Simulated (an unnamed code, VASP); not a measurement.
# PtS2 in two plane-wave programs

Aim: how closely do two programs agree when they are given the same cell, functional and k mesh? The cell is taken from a series of runs on this material, whose earlier steps may have relaxed, scaled, displaced or heated it; both programs get it as it stands.

Method: plane waves, with VASP 6.6.1 beside it; PBEsol, in the unnamed code.

## Step 1: Set-up

The cell holds 3 atoms: 2 S and 1 Pt. Its edges and angles: a = 3.543 Å, b = 3.543 Å, c = 17.288 Å, α = 90.0°, β = 90.0°, γ = 120.0°. It derives from PtS2. As first built, before any earlier steps moved the atoms or strained the cell (in the runner's words): kind sheets cut from a layered crystal; sheets 1; series ['strain PtS2', 0, 'biaxial strain (%)']. Vacuum lies along c.

## Step 2: VASP: single point, PBEsol

A single point takes one fixed geometry, so differences don't come from the geometry; what else differs is listed under the comparison.

Lines of VASP's logs that name or quote its potential files are left out.

INCAR reads:

```
SYSTEM = PtS2
PREC = Accurate
ENCUT = 400
EDIFF = 1E-06
NELM = 120
ISMEAR = -1
SIGMA = 0.02
LREAL = .FALSE.
ALGO = Normal
GGA = PS
NBANDS = 17
LASPH = .TRUE.
LORBIT = 11
LWAVE = .FALSE.
LCHARG = .FALSE.
ISIF = 2
GGA_COMPAT = .FALSE.
EFERMI = MIDGAP
```

POSCAR reads:

```
PtS2
1.0
    3.5432000002      0.0000000000      0.0000000000
   -1.7716000001      3.0685012108      0.0000000000
    0.0000000000      0.0000000000     17.2876152000
S Pt
2 1
Direct
    0.3333333333      0.6666666667      0.5699470702
    0.6666666667      0.3333333333      0.4300529298
    0.0000000000      0.0000000000      0.5000000000
```

KPOINTS reads:

```
Automatic mesh
0
Gamma
12 12 1
0 0 0
```

Potentials, in the order of the species: S and Pt (PBE family, release 64).

The run is started by

```bash
> mpirun -np 1 vasp_std
```

Numbers of over 12 decimals in the logs are rounded to 6 here.

Log:

```text
[banner, memory and clock lines left out]
running    1 mpi-ranks, on    1 nodes
 distrk:  each k-point on    1 cores,    1 groups
 distr:  one band on    1 cores,    1 groups

 POSCAR found type information on POSCAR S Pt
 POSCAR found :  2 types and       3 ions
|                                                                             |
|               ----> ADVICE to this user running VASP <----                  |
|                                                                             |
|     You enforced a specific xc type in the INCAR file but a different       |
|     [... a line on the potential file left out ...]
|     I HOPE YOU KNOW WHAT YOU ARE DOING!                                     |
|                                                                             |

 LDA part: xc-table for (Slater+PW92), standard interpolation
 POSCAR, INCAR and KPOINTS ok, starting setup
 FFT: planning ... GRIDC
 FFT: planning ... GRID_SOFT
 FFT: planning ... GRID
 WAVECAR not read
 entering main loop
       N       E                     dE             d eps       ncg     rms          rms(c)
DAV:   1     0.143051878531E+03    0.14305E+03   -0.71475E+03   646   0.801E+02
DAV:   2    -0.519950722646E+01   -0.14825E+03   -0.14235E+03   896   0.178E+02
DAV:   3    -0.180919511912E+02   -0.12892E+02   -0.12801E+02   805   0.621E+01
DAV:   4    -0.183204958353E+02   -0.22854E+00   -0.22828E+00   872   0.951E+00
DAV:   5    -0.183250615128E+02   -0.45657E-02   -0.45648E-02   903   0.125E+00    0.184E+01
DAV:   6    -0.171821265480E+02    0.11429E+01   -0.72921E+00   743   0.249E+01    0.113E+01
DAV:   7    -0.170108892135E+02    0.17124E+00   -0.18850E+00   695   0.136E+01    0.453E+00
DAV:   8    -0.169427707957E+02    0.68118E-01   -0.14923E-01   875   0.383E+00    0.988E-01
DAV:   9    -0.169380306887E+02    0.47401E-02   -0.29943E-02   781   0.148E+00    0.278E-01
DAV:  10    -0.169382302137E+02   -0.19952E-03   -0.18624E-03   882   0.307E-01    0.288E-01
DAV:  11    -0.169383911460E+02   -0.16093E-03   -0.45313E-04   852   0.191E-01    0.237E-01
DAV:  12    -0.169394715815E+02   -0.10804E-02   -0.34342E-03   751   0.318E-01    0.792E-01
DAV:  13    -0.169385118349E+02    0.95975E-03   -0.16130E-03   785   0.203E-01    0.298E-01
DAV:  14    -0.169384805309E+02    0.31304E-04   -0.70601E-05   906   0.505E-02    0.243E-01
DAV:  15    -0.169384134352E+02    0.67096E-04   -0.84868E-05   769   0.477E-02    0.123E-01
DAV:  16    -0.169383953589E+02    0.18076E-04   -0.44085E-05   799   0.321E-02    0.395E-02
DAV:  17    -0.169383947750E+02    0.58387E-06   -0.62737E-06   816   0.129E-02
   1 F= -.16938395E+02 E0= -.16938395E+02  d E =-.345995E-20
```

OUTCAR, selected parts (step 2):

```text
ion  position               nearest neighbor table
   1  0.333  0.667  0.570-   3 2.38   3 2.38   3 2.38
   2  0.667  0.333  0.430-   3 2.38   3 2.38   3 2.38
   3  0.000  0.000  0.500-   1 2.38   2 2.38   1 2.38   2 2.38   2 2.38   1 2.38

  LATTYP: Found a hexagonal cell.
 ALAT       =     3.5432000002
 C/A-ratio  =     4.8790966355

 Subroutine GETGRP returns: Found 12 space group operations
 (whereof 12 operations were pure point group operations)

The static configuration has the point symmetry D_3d.

 Found     19 irreducible k-points:

   k-points           NKPTS =     19   k-points in BZ     NKDIM =     19   number of bands    NBANDS=     17

   dimension x,y,z NGX =    24 NGY =   24 NGZ =  120
   dimension x,y,z NGXF=    48 NGYF=   48 NGZF=  240

   ENCUT  =  400.0 eV  29.40 Ry    5.42 a.u.   5.78  5.78 28.19*2*pi/ulx,y,z

   NELECT =      22.0000    total number of electrons

 k-points in reciprocal lattice and weights: Automatic mesh
   0.00000000  0.00000000  0.00000000       0.007
   0.08333333  0.00000000  0.00000000       0.042
   0.16666667  0.00000000  0.00000000       0.042
   0.25000000  0.00000000  0.00000000       0.042
   0.33333333  0.00000000  0.00000000       0.042
   0.41666667  0.00000000  0.00000000       0.042
   0.50000000  0.00000000  0.00000000       0.021
   0.08333333  0.08333333  0.00000000       0.042
   0.16666667  0.08333333  0.00000000       0.083
[...]
0.33333333  0.25000000  0.00000000       0.083
   0.33333333  0.33333333  0.00000000       0.014

 average (electrostatic) potential at core
       1 -93.9797       2 -93.9797       3 -76.8055

 E-fermi :  -1.8876

 k-point     1 :       0.0000    0.0000    0.0000
  band No.  band energies     occupation
    ...
      7      -5.7962      2.00000
      8      -3.5712      2.00000
      9      -3.4887      2.00000
     10      -3.0839      2.00000
     11      -3.0839      2.00000
     12       0.5357      0.00000
     13       0.5357      0.00000
     14       2.6762      0.00000
     15       2.9358      0.00000
     16       3.4954      0.00000
    ...

 k-point     2 :       0.0833    0.0000    0.0000
  band No.  band energies     occupation
    ...
      7      -5.8699      2.00000
      8      -3.9999      2.00000
      9      -3.3447      2.00000
     10      -3.0409      2.00000
     11      -2.8812      2.00000
     12       0.0742      0.00000
     13       0.4068      0.00000
     14       2.8743      0.00000
     15       3.1956      0.00000
     16       3.7817      0.00000
    ...

 k-point     3 :       0.1667    0.0000    0.0000
  band No.  band energies     occupation
    ...
      7      -6.0194      2.00000
      8      -4.5595      2.00000
      9      -3.0484      2.00000
     10      -3.0233      2.00000
     11      -2.8153      2.00000
     12      -0.7171      0.00000
     13       0.1695      0.00000
     14       3.3355      0.00000
     15       3.6075      0.00000
     16       4.0588      0.00000
    ...

  Total       -0.1882915     -0.1882915      0.0414978     -0.0000000      0.0000000      0.0000000
  in kB       -1.6050336     -1.6050336      0.3537352     -0.0000000      0.0000000      0.0000000
  external PRESSURE =      -0.9521107 kB  Pullay stress =       0.0000000 kB

  energy-cutoff  :      400.00
  volume of cell :      187.96
      direct lattice vectors                 reciprocal lattice vectors
     3.543200000  0.000000000  0.000000000     0.282230752  0.162946001  0.000000000
    -1.771600000  3.068501211  0.000000000     0.000000000  0.325892001  0.000000000
     0.000000000  0.000000000 17.287615200     0.000000000  0.000000000  0.057844878

 POSITION                                       TOTAL-FORCE (eV/Angst)
 -----------------------------------------------------------------------------------
     -0.00000      2.04567      9.85303         0.000000     -0.000000      0.021228
      1.77160      1.02283      7.43459        -0.000000      0.000000     -0.021228
      0.00000      0.00000      8.64381         0.000000      0.000000      0.000000
 -----------------------------------------------------------------------------------
    total drift:                               -0.000000     -0.000000      0.000000

  FREE ENERGIE OF THE ION-ELECTRON SYSTEM (eV)
  ---------------------------------------------------
  free  energy   TOTEN  =       -16.9383947750 eV

  energy  without entropy=      -16.9383947750  energy(sigma->0) =      -16.93839478

 total charge
# of ion       s       p       d       tot
------------------------------------------
    1        1.352   2.268   0.000   3.620
    2        1.352   2.268   0.000   3.620
    3        0.702   0.810   7.991   9.503
--------------------------------------------------
tot          3.406   5.346   7.991  16.742

[... 3 further parts left out ...]
```

## Step 3: unnamed code: single point, PBEsol

The unnamed code runs on its PAW soft_1 files.

The same cell, functional, mesh and smearing now go to the unnamed code, which takes its cutoff from its data sets.

input.yaml reads:

```yaml
crystal:
  lattice:
    - [3.5432000002, 0.0, 0.0]
    - [-1.7716000001, 3.0685012108, 0.0]
    - [0.0, 0.0, 17.2876152]
  atoms:
    - { symbol: S, position: [0.3333333333, 0.6666666667, 0.5699470702] }
    - { symbol: Pt, position: [0.0, 0.0, 0.5] }
    - { symbol: S, position: [0.6666666667, 0.3333333333, 0.4300529298] }
kpoints:
  mp_grid: { grid: [12, 12, 1] }
scf:
  occupations: { method: fermi_dirac, width: 0.02 }
  n_extra_bands: 8
hamiltonian:
  xc: pbesol
  pseudopotentials: { kind: paw, paw: { folder: soft_1 }, xc_functional: pbe }
output:
  forces: true
  write_potential: true
  volumetric_format: []
  dos:
    projected: true
    de: 0.05
    e_range: [-30, 12]
    method: { smearing: { sigma: 0.12, scheme: gaussian } }
  eigenstates:
    kpoints:
      - [0.33333333, 0.33333333, 0.0]
      - [0.31666667, 0.31666667, 0.0]
      - [0.3, 0.3, 0.0]
      - [0.28333333, 0.28333333, 0.0]
      - [0.26666667, 0.26666667, 0.0]
      - [0.25, 0.25, 0.0]
      - [0.23333333, 0.23333333, 0.0]
      - [0.21666667, 0.21666667, 0.0]
      - [0.2, 0.2, 0.0]
      - [0.18333333, 0.18333333, 0.0]
      - [0.16666667, 0.16666667, 0.0]
      - [0.15, 0.15, 0.0]
      - [0.13333333, 0.13333333, 0.0]
      - [0.11666667, 0.11666667, 0.0]
      - [0.1, 0.1, 0.0]
      - [0.08333333, 0.08333333, 0.0]
      - [0.06666667, 0.06666667, 0.0]
      - [0.05, 0.05, 0.0]
      - [0.03333333, 0.03333333, 0.0]
      - [0.01666667, 0.01666667, 0.0]
      - [0.0, 0.0, 0.0]
      - [0.02777778, 0.0, 0.0]
      - [0.05555556, 0.0, 0.0]
      - [0.08333333, 0.0, 0.0]
      - [0.11111111, 0.0, 0.0]
      - [0.13888889, 0.0, 0.0]
      - [0.16666667, 0.0, 0.0]
      - [0.19444444, 0.0, 0.0]
      - [0.22222222, 0.0, 0.0]
      - [0.25, 0.0, 0.0]
      - [0.27777778, 0.0, 0.0]
      - [0.30555556, 0.0, 0.0]
      - [0.33333333, 0.0, 0.0]
      - [0.36111111, 0.0, 0.0]
      - [0.38888889, 0.0, 0.0]
      - [0.41666667, 0.0, 0.0]
      - [0.44444444, 0.0, 0.0]
      - [0.47222222, 0.0, 0.0]
      - [0.5, 0.0, 0.0]
      - [0.48333333, 0.03333333, 0.0]
      - [0.46666667, 0.06666667, 0.0]
      - [0.45, 0.1, 0.0]
      - [0.43333333, 0.13333333, 0.0]
      - [0.41666667, 0.16666667, 0.0]
      - [0.4, 0.2, 0.0]
      - [0.38333333, 0.23333333, 0.0]
      - [0.36666667, 0.26666667, 0.0]
      - [0.35, 0.3, 0.0]
    e_range: [-8.0, 6.0]
    unfold:
      supercell_matrix: [[1, 0, 0], [0, 1, 0], [0, 0, 1]]
      layers:
        axis: 3
        edges: [0.198673, 0.40113, 0.465293, 0.534707, 0.598869, 0.801327]
```

The run is started by

```bash
> dft run input.yaml --threads 4 --pin off --max-ram 11264MiB --backend cpu --events-out ev --progress --plain --runs-dir out
```

Log:

```text
scf.n_extra_bands = 8 over 15 filled bands (N_el = 30.0): the run solves 23 bands
Engine: dft, x86_64-unknown-linux-gnu
Pseudopotentials: kind: paw
Pseudopotential: S, paw, valence charge 6, recommended cutoff 420 eV (normal), soft_1/S.paw
Pseudopotential: Pt, paw, valence charge 18, recommended cutoff 420 eV (normal), soft_1/Pt.paw
Functional definition: PBEsol
  exchange = pbesol_x
  correlation = pbesol_c
Crystal: 3 atoms, lattice volume = 187.956 Å³
Basis set: ecut = 420 eV, 3639 PW (Γ), exchange–correlation on 48×48×240 points (8 copies of the dense FFT grid, shifted against one another)
Bands: 23, of which v1, the nominal top of the filled ones, is band 15 counted from 1 (14 counted from 0)
Symmetry: 12 space group operations
Space group: P-3m1 (ITA 164), of the structure as read, at distance tolerance 5.7e-5 Å
k-points: 19 of 144
Non-local potential: S, projectors of the file, l = 0: 2, l = 1: 2, l = 2: 1
Non-local potential: Pt, projectors of the file, l = 0: 3, l = 1: 2, l = 2: 2, l = 3: 1
PAW form: soft (Blöchl's): semilocal exchange-correlation on the pseudo side does not see the compensation charge
PAW frozen core: S, regenerated for the run's functional, and the local potential with it (the file was generated under x = pbe(κ = 0.804, μ = 0.219515), c = pbe(β = 0.066725))
PAW frozen core: Pt, regenerated for the run's functional, and the local potential with it (the file was generated under x = pbe(κ = 0.804, μ = 0.219515), c = pbe(β = 0.066725))
PAW one-centre angular grid: S, 110 points (default); XC on 64 Gauss nodes
PAW one-centre angular grid: Pt, 590 points (default); XC on 64 Gauss nodes
Initial density: superposition of atomic densities (neutral atoms: chi_scale 0, normalization atom)
Initial wavefunctions: pseudopotential atomic-orbital guess
Functional: x = pbesol(κ = 0.804, μ = 0.123457), c = pbesol(β = 0.046)
SCF iter   1: F=—  HF=-14157.740994 eV  |F-HF|=—  |Δ(HF+E_count)|=         —  Δρ=5.53e-2  dr2=6.86e0  ethr=3.10e-3  ⟨swp⟩=10.1  Hψ=3138  notcnv=0
preconditioner: auto → none  [insulator: Δε(μ)=1.808 eV  Ē_g=11.219 eV  σ=0.020 eV  W_gap=1.00  n_scr=10 (ndim 8)  ℏωp=12.7 eV  f_vac=0.657  D(μ)=0.00/eV (n_scr^D=0)  ε∞_Penn≈2.3]
SCF iter   2: F=—  HF=-14158.759001 eV  |F-HF|=—  |Δ(HF+E_count)|=    1.02e0  Δρ=5.48e-2  dr2=1.14e1  ethr=3.10e-3  ⟨swp⟩=4.7  Hψ=1381  notcnv=0  defer=51
SCF iter   3: F=—  HF=-14156.485360 eV  |F-HF|=—  |Δ(HF+E_count)|=    2.27e0  Δρ=1.55e-2  dr2=5.01e-1  ethr=3.10e-3  ⟨swp⟩=4.6  Hψ=1286  notcnv=0  defer=51
SCF iter   4: F=—  HF=-14156.390033 eV  |F-HF|=—  |Δ(HF+E_count)|=   9.53e-2  Δρ=3.99e-3  dr2=3.59e-2  ethr=1.67e-3  ⟨swp⟩=3.5  Hψ=863  notcnv=0  defer=50
SCF iter   5: F=—  HF=-14156.382313 eV  |F-HF|=—  |Δ(HF+E_count)|=   7.72e-3  Δρ=1.04e-3  dr2=3.25e-3  ethr=1.20e-4  ⟨swp⟩=2.5  Hψ=657  notcnv=0  defer=50
SCF iter   6: F=—  HF=-14156.381606 eV  |F-HF|=—  |Δ(HF+E_count)|=   7.07e-4  Δρ=2.12e-4  dr2=3.02e-4  ethr=1.08e-5  ⟨swp⟩=2.2  Hψ=675  notcnv=0  defer=50
SCF iter   7: F=—  HF=-14156.381540 eV  |F-HF|=—  |Δ(HF+E_count)|=   6.61e-5  Δρ=2.72e-5  dr2=2.63e-6  ethr=1.01e-6  ⟨swp⟩=2.1  Hψ=563  notcnv=0  defer=50
SCF iter   8: F=—  HF=-14156.381564 eV  |F-HF|=—  |Δ(HF+E_count)|=   2.39e-5  Δρ=1.12e-5  dr2=4.42e-7  ethr=8.78e-9  ⟨swp⟩=3.4  Hψ=868  notcnv=0  defer=50
SCF iter   9: F=-14156.381564 eV  HF=-14156.381564 eV  |F-HF|=6.09e-9  |Δ(HF+E_count)|=   8.56e-8  Δρ=1.64e-6  dr2=7.69e-9  ethr=3.33e-10  ⟨swp⟩=21.1  Hψ=4017  notcnv=0
SCF 1 converged in 9 iterations: F = -14156.381564 eV  dr2 = 7.69e-9
  greatest PAW one-centre occupation: 1.000 electrons in one spin orbital (limit 2), on the Pt atom at site 1 (counted from 0), in its partial waves of l = 0
NSCF: frozen V_eff on 48 k-points
WARN: The output density's exchange-correlation potential varies sharply where the density is thin. Do not read a vacuum level from v_tot or v_xc, or from such a field of the output density. On a cell that repeats whose density bears no net charge and no dipole along the vacuum's axis use v_es (v_loc + v_h of the components); under efield.dipole_correction with no amplitude use v_es + v_field, which holds any externa [...]
SCF converged after 9 iterations
Free energy (F): -14156.381564 eV
Harris-Foulkes:  -14156.381564 eV  (|F-HF|=6.09e-9)
Internal energy: -14156.381564 eV  (E = F + TS)
E sigma→0 (E₀):  -14156.381564 eV
Fermi energy:    -0.664110 eV
--- Per-component energies (eV) ---
  E_band       = -667.451815
  E_kinetic    = 805.941303
  E_local      = -16750.775793  (includes V_loc(G=0)·N_el)
  E_nonlocal   = 275.602612
  E_hartree    = 7888.109861
  E_xc         = -406.395371
  E_vxc        = -435.204038  (∫ρ·V_xc dr)
  E_paw        = -10530.037362  (= ΣΔE_a)
  E_vpaw       = -339.229160  (= ΣTr[D̂ρ^β])
  E_aug_tail   = 0.001108  (compensation charges beyond the density's cutoff)
  E_ewald      = 4560.761148
  E_core_change = 0.410930  (= ΣΔE_core)
  E_smearing   = -0.000000  (= −TS)
  E_closure    = -0.000000  (closes the sum)
  Σ components = -14156.381564   (vs F -14156.381564, Δ=0.00e0)
--- Forces (eV/Å), atoms counted from 1 ---
  atom   1  S     -0.00000000    -0.00000000     0.04308618
  atom   2  Pt     0.00000000     0.00000000     0.00000000
  atom   3  S      0.00000000     0.00000000    -0.04308618
  max |Σ_I F_I| component: 6.94e-18 eV/Å
--- Band table (eV; the first three rows and the last of 19) ---
  k-point 0: bands = [... 11 lower, -2.3396, -2.2701, -1.8644, -1.8644, 1.7582, 1.7582, 3.9239, 4.1373, ... 4 higher]
  k-point 1: bands = [... 11 lower, -2.7726, -2.1254, -1.8215, -1.6582, 1.2962, 1.6291, 4.1287, 4.4171, ... 4 higher]
  k-point 2: bands = [... 11 lower, -3.3353, -1.8259, -1.8039, -1.5914, 0.5031, 1.3916, 4.6030, 4.8533, ... 4 higher]
  k-point 18: bands = [... 11 lower, -4.1722, -3.9007, -2.3130, -2.3130, 0.6180, 0.6180, 5.4121, 7.4482, ... 4 higher]
```

Elapsed: 10 s, on 4 threads of Intel Xeon at 2.50GHz (Skylake/Cascade Lake), shared host; peak memory 0.5 GiB.

## Step 4: Differences

Known differences besides the potentials themselves: the data sets hold 30 valence electrons in the unnamed code (on its PAW soft_1 files) and 22 in VASP; the cutoff is 420 eV in the unnamed code and 400 eV in VASP; the unnamed code makes its cores anew for this functional, VASP keeps those of its PBE data sets. Total energies have different zeros and are not compared.

Both answers:

```csv
quantity,unnamed code,VASP,difference
gap on the k mesh (eV),1.771,1.780,-0.010
```

The largest component of a force difference here is 22 meV/Å. A gap on the mesh is an upper bound, since the band edges may lie between its points; neither run holds spin-orbit coupling, which can move the band edges of a compound of Pt. Where the cell holds vacuum, a pressure given here is an average over it and none of the material.

## Step 5: Results

```yaml
difference_in_gap_on_the_k_mesh_single_point_pbesol: -0.0099 eV
r_m_s_force_difference_single_point_pbesol: 10 meV/Å
```

The r.m.s. force difference is 10 meV/Å (single point, PBEsol), within the 12 meV/Å picked in this series as the mark of a large difference. The data sets hold unlike numbers of valence electrons (30 in the unnamed code and 22 in VASP), so part of the differences may come from the potentials. 1 further pair of this series is not shown here. Such differences can come from data sets, numerical settings and the points named under the comparisons, not from the functional's error against experiment.

[Lines on the potential files, build, host, timing and source positions are cut from VASP's logs without a mark.]

[Logs are printed without paths, hosts, clocks, repeated set-up lines and the standing remarks that a program may print on its own settings, such as how far it seeks lower states.]

[Hosts, paths, dates, database ids (printed as entryN), source tags and the programs' standing remarks are cut or masked in the printed files.]

[VASP runs that did not converge can be left out without a line of their own.]
